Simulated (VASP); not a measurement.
# NbRu (R-3m) in VASP: further runs

The runs below take NbRu through single point, with PBEsol.

Everything below comes from runs of VASP 6.6.1. Logs are shortened: lines on timing, memory, paths and dates and some standing lists are left out, and cuts for length are marked.

## (1) The cell of the first run

Symmetry: R-3m, No. 166, trigonal system. The conventional cell has a = 4.016 Å, b = 4.016 Å, c = 6.934 Å, α = 90.00°, β = 90.00°, γ = 120.00°. Nb (site symmetry -3m) has 8 Ru at 2.59 to 3.47 Å and 6 Nb at 3.27 Å within 3.5 Å. Ru (site symmetry -3m) has 8 Nb at 2.59 to 3.47 Å and 6 Ru at 3.27 Å within 3.5 Å.

## (2) Single point, PBEsol

Input file INCAR:

```
SYSTEM = NbRu
PREC = Accurate
ENCUT = 520
EDIFF = 1E-7
ISMEAR = 0
SIGMA = 0.15
LREAL = .False.
LASPH = .True.
NELM = 60
ALGO = Fast
ISIF = 2
LWAVE = .False.
LCHARG = .False.
GGA = PS
NBANDS = 20
```

Input file KPOINTS:

```
Automatic mesh
0
Gamma
  16 16 16
  0 0 0
```

Input file POSCAR:

```
NbRu
1.0
    3.2275016958      0.3880573886      0.3880573886
    0.3880573886      3.2275016958      0.3880573886
    0.3880573886      0.3880573886      3.2275016958
Nb Ru
1 1
Direct
    0.0000000000      0.0000000000      0.0000000000
    0.5000000000      0.5000000000      0.5000000000
```

Potentials or basis: VASP PAW PBE potentials, release 64 (Nb_sv, Ru_pv).

Launch:

```bash
$ cat potpaw_PBE.64/Nb_sv/POTCAR potpaw_PBE.64/Ru_pv/POTCAR > POTCAR
$ mpirun -np 1 vasp_std > vasp.out
```

OUTCAR:

```text
SYSTEM = NbRu
   PREC = Accurate
   ENCUT = 520
   EDIFF = 1E-7
   ISMEAR = 0
   LREAL = .False.
   LASPH = .True.
   NELM = 60
   ISIF = 2
   GGA = PS

 ion  position               nearest neighbor table
   1  0.000  0.000  0.000-   2 2.59   2 2.59   2 2.59   2 2.59   2 2.59   2 2.59
   2  0.500  0.500  0.500-   1 2.59   1 2.59   1 2.59   1 2.59   1 2.59   1 2.59

  LATTYP: Found a trigonal (rhomboedric) cell.
 ALAT       =     3.2738271595
 COS(alpha) =     0.2477620922

  Lattice vectors:

 A1 = (   3.2275016958,   0.3880573886,   0.3880573886)
 A2 = (   0.3880573886,   3.2275016958,   0.3880573886)
 A3 = (   0.3880573886,   0.3880573886,   3.2275016958)

Analysis of symmetry for initial positions (statically):
=====================================================================
 Subroutine PRICEL returns:
 Original cell was already a primitive cell.

 Routine SETGRP: Setting up the symmetry group for a
 trigonal (rhombohedral) supercell.

 Subroutine GETGRP returns: Found 12 space group operations
 (whereof 12 operations were pure point group operations)
 out of a pool of 12 trial point group operations.

The static configuration has the point symmetry D_3d.

Analysis of symmetry for dynamics (positions and initial velocities):
=====================================================================
 Subroutine PRICEL returns:
 Original cell was already a primitive cell.

 Routine SETGRP: Setting up the symmetry group for a
 trigonal (rhombohedral) supercell.

 Subroutine GETGRP returns: Found 12 space group operations
 (whereof 12 operations were pure point group operations)
 out of a pool of 12 trial point group operations.

The dynamic configuration has the point symmetry D_3d.

 Subroutine INISYM returns: Found 12 space group operations
 (whereof 12 operations are pure point group operations),
 and found     1 'primitive' translations

----------------------------------------------------------------------------------------

                                     Primitive cell

  volume of cell :      32.2789

  direct lattice vectors                    reciprocal lattice vectors
     3.227501696  0.388057389  0.388057389     0.318045782 -0.034135804 -0.034135804
     0.388057389  3.227501696  0.388057389    -0.034135804  0.318045782 -0.034135804
     0.388057389  0.388057389  3.227501696    -0.034135804 -0.034135804  0.318045782

  length of vectors
     3.273827159  3.273827159  3.273827159     0.321688710  0.321688710  0.321688710

  position of ions in fractional coordinates (direct lattice)
     0.000000000  0.000000000  0.000000000
     0.500000000  0.500000000  0.500000000

  ion indices of the primitive-cell ions
   primitive index   ion index
                 1           1
                 2           2

----------------------------------------------------------------------------------------

 KPOINTS: Automatic mesh

Automatic generation of k-mesh.
 Grid dimensions read from file:
 generate k-points for:   16   16   16

 Generating k-lattice:

  Cartesian coordinates                     Fractional coordinates (reciprocal lattice)
     0.019877861 -0.002133488 -0.002133488     0.062500000 -0.000000000 -0.000000000
    -0.002133488  0.019877861 -0.002133488    -0.000000000  0.062500000 -0.000000000
    -0.002133488 -0.002133488  0.019877861    -0.000000000 -0.000000000  0.062500000

  Length of vectors
     0.020105544  0.020105544  0.020105544

  Shift w.r.t. Gamma in fractional coordinates (k-lattice)
     0.000000000  0.000000000  0.000000000

 Subroutine IBZKPT returns following result:
 ===========================================

 Found    417 irreducible k-points:

 Following reciprocal coordinates:
            Coordinates               Weight
  0.000000  0.000000  0.000000      1.000000
  0.062500  0.000000  0.000000      6.000000
  0.125000  0.000000  0.000000      6.000000
  0.187500  0.000000  0.000000      6.000000
  0.250000  0.000000  0.000000      6.000000
  0.312500  0.000000  0.000000      6.000000
[... 16 lines left out ...]
 -0.125000  0.062500 -0.000000     12.000000
 -0.062500  0.062500  0.000000      6.000000
 [... further k-points ...]
   k-points           NKPTS =    417   k-points in BZ     NKDIM =    417   number of bands    NBANDS=     20
   number of dos      NEDOS =    301   number of ions     NIONS =      2
   total plane-waves  NPLWV =  13824
   dimension x,y,z NGX =    24 NGY =   24 NGZ =   24
   dimension x,y,z NGXF=    48 NGYF=   48 NGZF=   48
   ions per type =               1   1
   NGX,Y,Z   is equivalent  to a cutoff of  12.19, 12.19, 12.19 a.u.
   NGXF,Y,Z  is equivalent  to a cutoff of  24.37, 24.37, 24.37 a.u.
 SYSTEM =  NbRu
   PREC   = accura    normal or accurate (medium, high low for compatibility)
   ISTART =      0    job   : 0-new  1-cont  2-samecut
   ICHARG =      2    charge: 1-file 2-atom 10-const
   ISPIN  =      1    spin polarized calculation?
   LNONCOLLINEAR =      F non collinear calculations
   LSORBIT =      F    spin-orbit coupling
   LASPH  =      T    aspherical Exc in radial PAW
   ENCUT  =  520.0 eV  38.22 Ry    6.18 a.u.   6.09  6.09  6.09*2*pi/ulx,y,z
   NELM   =     60;   NELMIN=  2; NELMDL= -5     # of ELM steps
   EDIFF  = 0.1E-06   stopping-criterion for ELM
   LREAL  =      F    real-space projection
   EDIFFG = 0.1E-05   stopping-criterion for IOM
   NSW    =      0    number of steps for IOM
   IBRION =     -1    ionic relax: 0-MD 1-quasi-New 2-CG
   NFREE  =      0    steps in history (QN), initial steepest desc. (CG)
   ISIF   =      2    stress and relaxation
   ISYM   =      2    0-nonsym 1-usesym 2-fastsym
   POTIM  = 0.5000    time-step for ionic-motion
   TEBEG  =    0.0;   TEEND  =   0.0 temperature during run
   PSTRESS=    0.0 pullay stress
   NELECT =      27.0000    total number of electrons
   NUPDOWN=      -1.0000    fix difference up-down
   EMIN   =  10.00;   EMAX   =-10.00  energy-range for DOS
   EFERMI =   0.00;   METHOD = LEGACY
   ISMEAR =     0;   SIGMA  =   0.15  broadening in eV -4-tet -1-fermi 0-gaus
   EFERMI_NEDOS =   21; number of points for ismear=-14 and -15
   IALGO  =     68    algorithm
   IMIX   =      4    mixing-type and parameters
     AMIX     =   0.40;   BMIX     =  1.00
     AMIX_MAG =   1.60;   BMIX_MAG =  1.00
  volume/ion in A,a.u.               =      16.14       108.91
  Fermi-wavevector in a.u.,A,eV,Ry     =   1.542492  2.914888 32.372107  2.379283
  Thomas-Fermi vector in A             =   2.648289
   LORBIT       =      0    0 simple, 1 ext, 2 COOP (PROOUT), +10 PAW based schemes
   GGA     = PS    functional components
   LHFCALC =     F    Hartree Fock is set to
   AEXX    =    0.0000 exact exchange contribution
   IVDW    =     0    specifies the selected vdW correction
   LEPSILON=     F    determine dielectric tensor
   LRPA    =     F    only Hartree local field effects (RPA)
 non-spin polarized calculation
 RMM-DIIS sequential band-by-band and
 Gauss-broadening in eV      SIGMA  =   0.15
  energy-cutoff  :      520.00
  volume of cell :       32.28
 maximum number of plane-waves:       902
   NGX = 13   NGY = 13   NGZ = 13

 number of electron      26.9999999 magnetization

 Free energy of the ion-electron system (eV)
  ---------------------------------------------------
  ext. energy  EPLUGINS =         0.00000000
  ---------------------------------------------------
  free energy    TOTEN  =       -20.71824056 eV

  energy without entropy =      -20.69457994  energy(sigma->0) =      -20.70641025

 E-fermi :  12.0237     XC(G=0): -13.1595

 val. band max:       12.0191755755   @ k =  -0.2500  -0.3750   0.0625
 cond. band min:      12.0245873190   @ k =  -0.1875   0.2500   0.0625
 fundamental gap:      0.0054117435
 Fermi energy:        12.0236880649

 k-point     1 :       0.0000    0.0000    0.0000
  band No.  band energies     occupation
      1     -43.3405      2.00000
      2     -30.8020      2.00000
      3     -30.8020      2.00000
      4     -30.6293      2.00000
      5     -19.3151      2.00000
      6     -19.3151      2.00000
[... 12 lines left out ...]
     19      19.4273      0.00000
     20      22.1506      0.00000

 k-point     2 :       0.0625    0.0000    0.0000
  band No.  band energies     occupation
      1     -43.3400      2.00000
      2     -30.8020      2.00000
      3     -30.8012      2.00000
      4     -30.6304      2.00000
      5     -19.3241      2.00000
      6     -19.3174      2.00000
[... 12 lines left out ...]
     19      19.6048      0.00000
     20      21.9469      0.00000

 k-point     3 :       0.1250    0.0000    0.0000
  band No.  band energies     occupation
      1     -43.3387      2.00000
      2     -30.8024      2.00000
      3     -30.7991      2.00000
      4     -30.6337      2.00000
      5     -19.3530      2.00000
      6     -19.3240      2.00000
[... 12 lines left out ...]
     19      19.8982      0.00000
     20      21.5023      0.00000

 k-point     4 :       0.1875    0.0000    0.0000
  band No.  band energies     occupation
      1     -43.3367      2.00000
      2     -30.8032      2.00000
      3     -30.7959      2.00000
      4     -30.6382      2.00000
      5     -19.4012      2.00000
      6     -19.3339      2.00000
[... 12 lines left out ...]
     19      19.5498      0.00000
     20      21.6221      0.00000

 k-point     5 :       0.2500    0.0000    0.0000
  band No.  band energies     occupation
      1     -43.3344      2.00000
      2     -30.8047      2.00000
      3     -30.7921      2.00000
      4     -30.6430      2.00000
      5     -19.4616      2.00000
      6     -19.3455      2.00000
[... 12 lines left out ...]
     19      18.5830      0.00000
     20      22.4009      0.00000
[... 353 lines left out ...]
      6     -19.3476      2.00000
[... 12 lines left out ...]
     19      18.6077      0.00000
     20      22.4270      0.00000

 k-point    22 :      -0.1875    0.0625   -0.0000
  band No.  band energies     occupation
      1     -43.3367      2.00000
      2     -30.8022      2.00000
      3     -30.7945      2.00000
      4     -30.6398      2.00000
      5     -19.4127      2.00000
      6     -19.3364      2.00000
[... 12 lines left out ...]
     19      19.5405      0.00000
     20      21.7656      0.00000

 k-point    23 :      -0.1250    0.0625   -0.0000
  band No.  band energies     occupation
      1     -43.3386      2.00000
      2     -30.8021      2.00000
      3     -30.7969      2.00000
      4     -30.6352      2.00000
      5     -19.3663      2.00000
      6     -19.3267      2.00000
[... 12 lines left out ...]
     19      19.9203      0.00000
     20      21.6939      0.00000

 k-point    24 :      -0.0625    0.0625    0.0000
  band No.  band energies     occupation
      1     -43.3398      2.00000
      2     -30.8021      2.00000
      3     -30.7993      2.00000
      4     -30.6318      2.00000
      5     -19.3367      2.00000
      6     -19.3200      2.00000
[... 12 lines left out ...]
     19      19.7353      0.00000
     20      22.0260      0.00000

 [... further k-points ...]

------------------------ aborting loop because EDIFF is reached ----------------------------------------

  FORCE on cell =-STRESS in cart. coord.  units (eV):
  Direction    XX          YY          ZZ          XY          YZ          ZX
  --------------------------------------------------------------------------------------
  -------------------------------------------------------------------------------------
  Total        0.4326903      0.4326903      0.4326903     -1.5678902     -1.5678902     -1.5678902
  in kB       21.4767505     21.4767505     21.4767505    -77.8228352    -77.8228352    -77.8228352
  external PRESSURE =      21.4767505 kB  Pullay stress =       0.0000000 kB

 VOLUME and BASIS-vectors are now :
 -----------------------------------------------------------------------------
  energy-cutoff  :      520.00
  volume of cell :       32.28
      direct lattice vectors                 reciprocal lattice vectors
     3.227501696  0.388057389  0.388057389     0.318045782 -0.034135804 -0.034135804
     0.388057389  3.227501696  0.388057389    -0.034135804  0.318045782 -0.034135804
     0.388057389  0.388057389  3.227501696    -0.034135804 -0.034135804  0.318045782

 POSITION                                       TOTAL-FORCE (eV/Angst)
 -----------------------------------------------------------------------------------
      0.00000      0.00000      0.00000         0.000000      0.000000     -0.000000
      2.00181      2.00181      2.00181        -0.000000     -0.000000      0.000000
 -----------------------------------------------------------------------------------
    total drift:                               -0.000000      0.000000     -0.000000

  FREE ENERGIE OF THE ION-ELECTRON SYSTEM (eV)
  ---------------------------------------------------
  free  energy   TOTEN  =       -20.7182405578 eV

  energy  without entropy=      -20.6945799411  energy(sigma->0) =      -20.70641025
```

Wall time 4.6 min (1 thread of Intel Xeon Platinum 8375C at 2.90GHz (Ice Lake), shared host); peak memory 0.36 GiB.

What came out:

```yaml
Free_energy: -20.7182 eV
Pressure: 2.1 GPa
Band_gap_on_the_k_mesh: zero (an odd number of electrons rules out a gap without spin polarisation)
```

Stress tensor (GPa, compression positive):
```
 2.15 -7.78 -7.78
-7.78  2.15 -7.78
-7.78 -7.78  2.15
```

Caveat: the PAW data sets were made with another functional, which shifts forces and pressure a little.

[end of part 1 of 3]
